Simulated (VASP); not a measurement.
# MnSe (Fm-3m) in VASP: further runs

Runs on MnSe. Level: PBEsol. Tasks: single point.

Program: VASP 6.6.1. These are calculated values, not measurements. Logs are shortened: lines on timing, memory, paths and dates and some standing lists are left out, and cuts for length are marked.

## Step 1: The cell of the first run

It takes space group Fm-3m (No. 225, cubic). The conventional cell has a = 5.246 Å, b = 5.246 Å, c = 5.246 Å, α = 90.00°, β = 90.00°, γ = 90.00°. Mn (site symmetry m-3m) has 6 Se at 2.62 Å within 3.5 Å. Se (site symmetry m-3m) has 6 Mn at 2.62 Å within 3.5 Å.

## Step 2: Single point, PBEsol, collinear spin, ferromagnetic start

The input, INCAR:

```
  PREC = Accurate
  ENCUT = 520
  EDIFF = 1E-6
  ISMEAR = 0
  SIGMA = 0.1
  LREAL = F
  LASPH = T
  NELM = 150
  ALGO = Normal
  ISIF = 2
  LWAVE = F
  LCHARG = T
  ISPIN = 2
  MAGMOM = 4.38 0
  LORBIT = 11
  LMAXMIX = 4
  GGA = PS
  LELF = T
  LVHAR = T
  NBANDS = 20
```

The input, KPOINTS:

```
regular mesh
0
Gamma
  14 14 14
```

The input, POSCAR:

```
MnSe
1.0
    0.0000000000      2.6229944569      2.6229944569
    2.6229944569      0.0000000000      2.6229944569
    2.6229944569      2.6229944569      0.0000000000
Mn Se
1 1
Direct
    0.0000000000      0.0000000000      0.0000000000
    0.5000000000      0.5000000000      0.5000000000
```

Potentials or basis: VASP PAW PBE potentials, release 64 (Mn_pv, Se).

Launch:

```bash
> cat potpaw_PBE.64/Mn_pv/POTCAR potpaw_PBE.64/Se/POTCAR > POTCAR
> mpirun -np 1 vasp_std > vasp.out
```

OUTCAR:

```text
PREC = Accurate
   ENCUT = 520
   EDIFF = 1E-6
   ISMEAR = 0
   LREAL = F
   LASPH = T
   NELM = 150
   ISIF = 2
   ISPIN = 2
   LORBIT = 11
   GGA = PS

 ion  position               nearest neighbor table
   1  0.000  0.000  0.000-   2 2.62   2 2.62   2 2.62   2 2.62   2 2.62   2 2.62
   2  0.500  0.500  0.500-   1 2.62   1 2.62   1 2.62   1 2.62   1 2.62   1 2.62

  LATTYP: Found a face centered cubic cell.
 ALAT       =     5.2459889138

  Lattice vectors:

 A1 = (   0.0000000000,   2.6229944569,   2.6229944569)
 A2 = (   2.6229944569,   0.0000000000,   2.6229944569)
 A3 = (   2.6229944569,   2.6229944569,   0.0000000000)

Analysis of symmetry for initial positions (statically):
=====================================================================
 Subroutine PRICEL returns:
 Original cell was already a primitive cell.

 Routine SETGRP: Setting up the symmetry group for a
 face centered cubic supercell.

 Subroutine GETGRP returns: Found 48 space group operations
 (whereof 48 operations were pure point group operations)
 out of a pool of 48 trial point group operations.

The static configuration has the point symmetry O_h .

Analysis of symmetry for dynamics (positions and initial velocities):
=====================================================================
 Subroutine PRICEL returns:
 Original cell was already a primitive cell.

 Routine SETGRP: Setting up the symmetry group for a
 face centered cubic supercell.

 Subroutine GETGRP returns: Found 48 space group operations
 (whereof 48 operations were pure point group operations)
 out of a pool of 48 trial point group operations.

The dynamic configuration has the point symmetry O_h .

Analysis of structural, dynamic, and magnetic symmetry:
=====================================================================
 Subroutine PRICEL returns:
 Original cell was already a primitive cell.

 Routine SETGRP: Setting up the symmetry group for a
 face centered cubic supercell.

 Subroutine GETGRP returns: Found 48 space group operations
 (whereof 48 operations were pure point group operations)
 out of a pool of 48 trial point group operations.

The overall configuration has the point symmetry O_h .

 Subroutine INISYM returns: Found 48 space group operations
 (whereof 48 operations are pure point group operations),
 and found     1 'primitive' translations

----------------------------------------------------------------------------------------

                                     Primitive cell

  volume of cell :      36.0929

  direct lattice vectors                    reciprocal lattice vectors
     0.000000000  2.622994457  2.622994457    -0.190621829  0.190621829  0.190621829
     2.622994457  0.000000000  2.622994457     0.190621829 -0.190621829  0.190621829
     2.622994457  2.622994457  0.000000000     0.190621829  0.190621829 -0.190621829

  length of vectors
     3.709474335  3.709474335  3.709474335     0.330166692  0.330166692  0.330166692

  position of ions in fractional coordinates (direct lattice)
     0.000000000  0.000000000  0.000000000
     0.500000000  0.500000000  0.500000000

  ion indices of the primitive-cell ions
   primitive index   ion index
                 1           1
                 2           2

----------------------------------------------------------------------------------------

 KPOINTS: regular mesh

Automatic generation of k-mesh.
 Grid dimensions read from file:
 generate k-points for:   14   14   14

 Generating k-lattice:

  Cartesian coordinates                     Fractional coordinates (reciprocal lattice)
    -0.013615845  0.013615845  0.013615845     0.071428571  0.000000000  0.000000000
     0.013615845 -0.013615845  0.013615845     0.000000000  0.071428571  0.000000000
     0.013615845  0.013615845 -0.013615845     0.000000000  0.000000000  0.071428571

  Length of vectors
     0.023583335  0.023583335  0.023583335

  Shift w.r.t. Gamma in fractional coordinates (k-lattice)
     0.000000000  0.000000000  0.000000000

 Subroutine IBZKPT returns following result:
 ===========================================

 Found    104 irreducible k-points:

 Following reciprocal coordinates:
            Coordinates               Weight
  0.000000  0.000000  0.000000      1.000000
  0.071429  0.000000  0.000000      8.000000
  0.142857  0.000000  0.000000      8.000000
  0.214286  0.000000  0.000000      8.000000
  0.285714  0.000000  0.000000      8.000000
  0.357143  0.000000  0.000000      8.000000
[... 16 lines left out ...]
  0.214286  0.142857  0.000000     24.000000
  0.285714  0.142857  0.000000     24.000000
 [... further k-points ...]
   k-points           NKPTS =    104   k-points in BZ     NKDIM =    104   number of bands    NBANDS=     20
   number of dos      NEDOS =    301   number of ions     NIONS =      2
   total plane-waves  NPLWV =  21952
   dimension x,y,z NGX =    28 NGY =   28 NGZ =   28
   dimension x,y,z NGXF=    56 NGYF=   56 NGZF=   56
   ions per type =               1   1
   NGX,Y,Z   is equivalent  to a cutoff of  12.55, 12.55, 12.55 a.u.
   NGXF,Y,Z  is equivalent  to a cutoff of  25.10, 25.10, 25.10 a.u.
 SYSTEM =  unknown system
   PREC   = accura    normal or accurate (medium, high low for compatibility)
   ISTART =      0    job   : 0-new  1-cont  2-samecut
   ICHARG =      2    charge: 1-file 2-atom 10-const
   ISPIN  =      2    spin polarized calculation?
   LNONCOLLINEAR =      F non collinear calculations
   LSORBIT =      F    spin-orbit coupling
   LASPH  =      T    aspherical Exc in radial PAW
   ENCUT  =  520.0 eV  38.22 Ry    6.18 a.u.   6.90  6.90  6.90*2*pi/ulx,y,z
   NELM   =    150;   NELMIN=  2; NELMDL= -5     # of ELM steps
   EDIFF  = 0.1E-05   stopping-criterion for ELM
   LREAL  =      F    real-space projection
   EDIFFG = 0.1E-04   stopping-criterion for IOM
   NSW    =      0    number of steps for IOM
   IBRION =     -1    ionic relax: 0-MD 1-quasi-New 2-CG
   NFREE  =      0    steps in history (QN), initial steepest desc. (CG)
   ISIF   =      2    stress and relaxation
   ISYM   =      2    0-nonsym 1-usesym 2-fastsym
   POTIM  = 0.5000    time-step for ionic-motion
   TEBEG  =    0.0;   TEEND  =   0.0 temperature during run
   PSTRESS=    0.0 pullay stress
   NELECT =      19.0000    total number of electrons
   NUPDOWN=      -1.0000    fix difference up-down
   EMIN   =  10.00;   EMAX   =-10.00  energy-range for DOS
   EFERMI =   0.00;   METHOD = LEGACY
   ISMEAR =     0;   SIGMA  =   0.10  broadening in eV -4-tet -1-fermi 0-gaus
   EFERMI_NEDOS =   21; number of points for ismear=-14 and -15
   IALGO  =     38    algorithm
   IMIX   =      4    mixing-type and parameters
     AMIX     =   0.40;   BMIX     =  1.00
     AMIX_MAG =   1.60;   BMIX_MAG =  1.00
  volume/ion in A,a.u.               =      18.05       121.78
  Fermi-wavevector in a.u.,A,eV,Ry     =   1.321860  2.497952 23.773634  1.747313
  Thomas-Fermi vector in A             =   2.451583
   LORBIT       =     11    0 simple, 1 ext, 2 COOP (PROOUT), +10 PAW based schemes
   GGA     = PS    functional components
   LHFCALC =     F    Hartree Fock is set to
   AEXX    =    0.0000 exact exchange contribution
   IVDW    =     0    specifies the selected vdW correction
   LEPSILON=     F    determine dielectric tensor
   LRPA    =     F    only Hartree local field effects (RPA)
 spin polarized calculation
 Gauss-broadening in eV      SIGMA  =   0.10
  energy-cutoff  :      520.00
  volume of cell :       36.09
 maximum number of plane-waves:       984
   NGX = 13   NGY = 13   NGZ = 13

 number of electron      18.9999987 magnetization       4.3893919

 Free energy of the ion-electron system (eV)
  ---------------------------------------------------
  ext. energy  EPLUGINS =         0.00000000
  ---------------------------------------------------
  free energy    TOTEN  =       -14.05489121 eV

  energy without entropy =      -14.05009457  energy(sigma->0) =      -14.05249289

 E-fermi :   6.6874     XC(G=0): -11.0522

 val. band max:        6.6757989168   @ k =   0.5000   0.1429   0.0000
 cond. band min:       6.6891013944   @ k =  -0.3571   0.2143   0.0714
 fundamental gap:      0.0133024776
 Fermi energy:         6.6874061975

 spin component 1

 k-point     1 :       0.0000    0.0000    0.0000
  band No.  band energies     occupation
      1     -43.7412      1.00000
      2     -43.7412      1.00000
      3     -43.7412      1.00000
      4      -8.5806      1.00000
      5       3.2934      1.00000
      6       3.2934      1.00000
[... 12 lines left out ...]
     19      18.0080      0.00000
     20      18.0080      0.00000

 k-point     2 :       0.0714    0.0000    0.0000
  band No.  band energies     occupation
      1     -43.7416      1.00000
      2     -43.7413      1.00000
      3     -43.7413      1.00000
      4      -8.5252      1.00000
      5       3.1801      1.00000
      6       3.2073      1.00000
[... 498 lines left out ...]
 k-point    24 :       0.2857    0.1429    0.0000
  band No.  band energies     occupation
      1     -43.7451      1.00000
      2     -43.7423      1.00000
      3     -43.7422      1.00000
      4      -7.8604      1.00000
      5       1.1553      1.00000
      6       2.3769      1.00000
[... 12 lines left out ...]
     19      19.0017      0.00000
     20      22.1996      0.00000

 [... further k-points ...]

 spin component 2

 k-point     1 :       0.0000    0.0000    0.0000
  band No.  band energies     occupation
      1     -39.5518      1.00000
      2     -39.5518      1.00000
      3     -39.5518      1.00000
      4      -8.3367      1.00000
      5       5.3567      1.00000
      6       5.3567      1.00000
[... 12 lines left out ...]
     19      19.4188      0.00000
     20      19.4188      0.00000

 k-point     2 :       0.0714    0.0000    0.0000
  band No.  band energies     occupation
      1     -39.5523      1.00000
      2     -39.5518      1.00000
      3     -39.5518      1.00000
      4      -8.2835      1.00000
      5       4.7918      1.00000
      6       5.0989      1.00000
[... 498 lines left out ...]
 k-point    24 :       0.2857    0.1429    0.0000
  band No.  band energies     occupation
      1     -39.5571      1.00000
      2     -39.5533      1.00000
      3     -39.5530      1.00000
      4      -7.6465      1.00000
      5       1.9799      1.00000
      6       3.7256      1.00000
[... 12 lines left out ...]
     19      19.9292      0.00000
     20      22.7956      0.00000

 [... further k-points ...]
[... 5 lines left out ...]
  --------------------------------------------------------------------------------------
  -------------------------------------------------------------------------------------
  Total        0.0457338      0.0457338      0.0457338      0.0000000     -0.0000000      0.0000000
  in kB        2.0301410      2.0301410      2.0301410      0.0000000     -0.0000000      0.0000000
  external PRESSURE =       2.0301410 kB  Pullay stress =       0.0000000 kB

 VOLUME and BASIS-vectors are now :
 -----------------------------------------------------------------------------
  energy-cutoff  :      520.00
  volume of cell :       36.09
      direct lattice vectors                 reciprocal lattice vectors
     0.000000000  2.622994457  2.622994457    -0.190621829  0.190621829  0.190621829
     2.622994457  0.000000000  2.622994457     0.190621829 -0.190621829  0.190621829
     2.622994457  2.622994457  0.000000000     0.190621829  0.190621829 -0.190621829

 POSITION                                       TOTAL-FORCE (eV/Angst)
 -----------------------------------------------------------------------------------
      0.00000      0.00000      0.00000         0.000000      0.000000      0.000000
      2.62299      2.62299      2.62299        -0.000000     -0.000000     -0.000000
 -----------------------------------------------------------------------------------
    total drift:                               -0.000000      0.000000      0.000000

  FREE ENERGIE OF THE ION-ELECTRON SYSTEM (eV)
  ---------------------------------------------------
  free  energy   TOTEN  =       -14.0548912117 eV

  energy  without entropy=      -14.0500945704  energy(sigma->0) =      -14.05249289

 total charge

# of ion       s       p       d       tot
------------------------------------------
    1        0.241   6.190   4.991  11.422
    2        1.449   2.400   0.050   3.899
--------------------------------------------------
tot          1.690   8.590   5.041  15.322

 magnetization (x)

# of ion       s       p       d       tot
------------------------------------------
    1        0.056   0.046   3.912   4.014
    2        0.025   0.030   0.019   0.073
--------------------------------------------------
tot          0.081   0.076   3.931   4.087
```

Run time: 1.9 min. Hardware: 1 thread of Intel Xeon 6975P-C (Granite Rapids), shared host; peak memory 0.25 GiB.

What came out:

| Property | Result |
| --- | --- |
| Free energy | -14.0549 eV |
| Pressure | 0.2 GPa |
| Net moment | 4.39 μB per cell |
| Site moments | Mn +4.01; Se +0.07 μB |
| Valence electrons inside the program's atomic spheres | Mn 11.42; Se 3.90 |

Levels at points of the mesh, in eV from the Fermi level:
Spin up:
```tsv
k point	band 8	band 9	band 10	band 11	band 12	band 13	band 14	band 15	band 16	band 17
(0.00, 0.00, 0.00)	-3.30	-3.30	-1.53	-1.53	-1.53	1.81	8.58	8.58	8.58	9.46
(0.50, 0.00, 0.00)	-2.85	-2.85	-2.48	0.85	0.85	2.54	5.09	5.09	9.07	11.93
(0.50, 0.50, 0.00)	-3.54	-3.04	-2.70	-2.70	-2.21	0.50	5.15	11.32	12.25	12.25
```
Spin down:
| k point | band 3 | band 4 | band 5 | band 6 | band 7 | band 8 | band 9 | band 10 | band 11 | band 12 |
| --- | --- | --- | --- | --- | --- | --- | --- | --- | --- | --- |
| (0.00, 0.00, 0.00) | -46.24 | -15.02 | -1.33 | -1.33 | -1.33 | -0.03 | -0.03 | -0.03 | 0.09 | 0.09 |
| (0.50, 0.00, 0.00) | -46.24 | -13.64 | -6.86 | -3.43 | -3.43 | 0.94 | 0.94 | 1.15 | 3.01 | 3.32 |
| (0.50, 0.50, 0.00) | -46.24 | -13.45 | -5.98 | -3.24 | -3.24 | -1.21 | 0.52 | 1.20 | 1.20 | 1.29 |

Caveat: the PAW data sets were made with another functional, which shifts forces and pressure a little; a cell with one magnetic atom can't hold antiferromagnetic order, which such compounds often take; semilocal functionals often make such compounds metallic where correlation or magnetic order opens a gap, which also shifts bond lengths. With open d or f shells a metallic result of PBEsol can be an artefact of self-interaction; +U or a hybrid may open a gap.

[end of part 1 of 2]
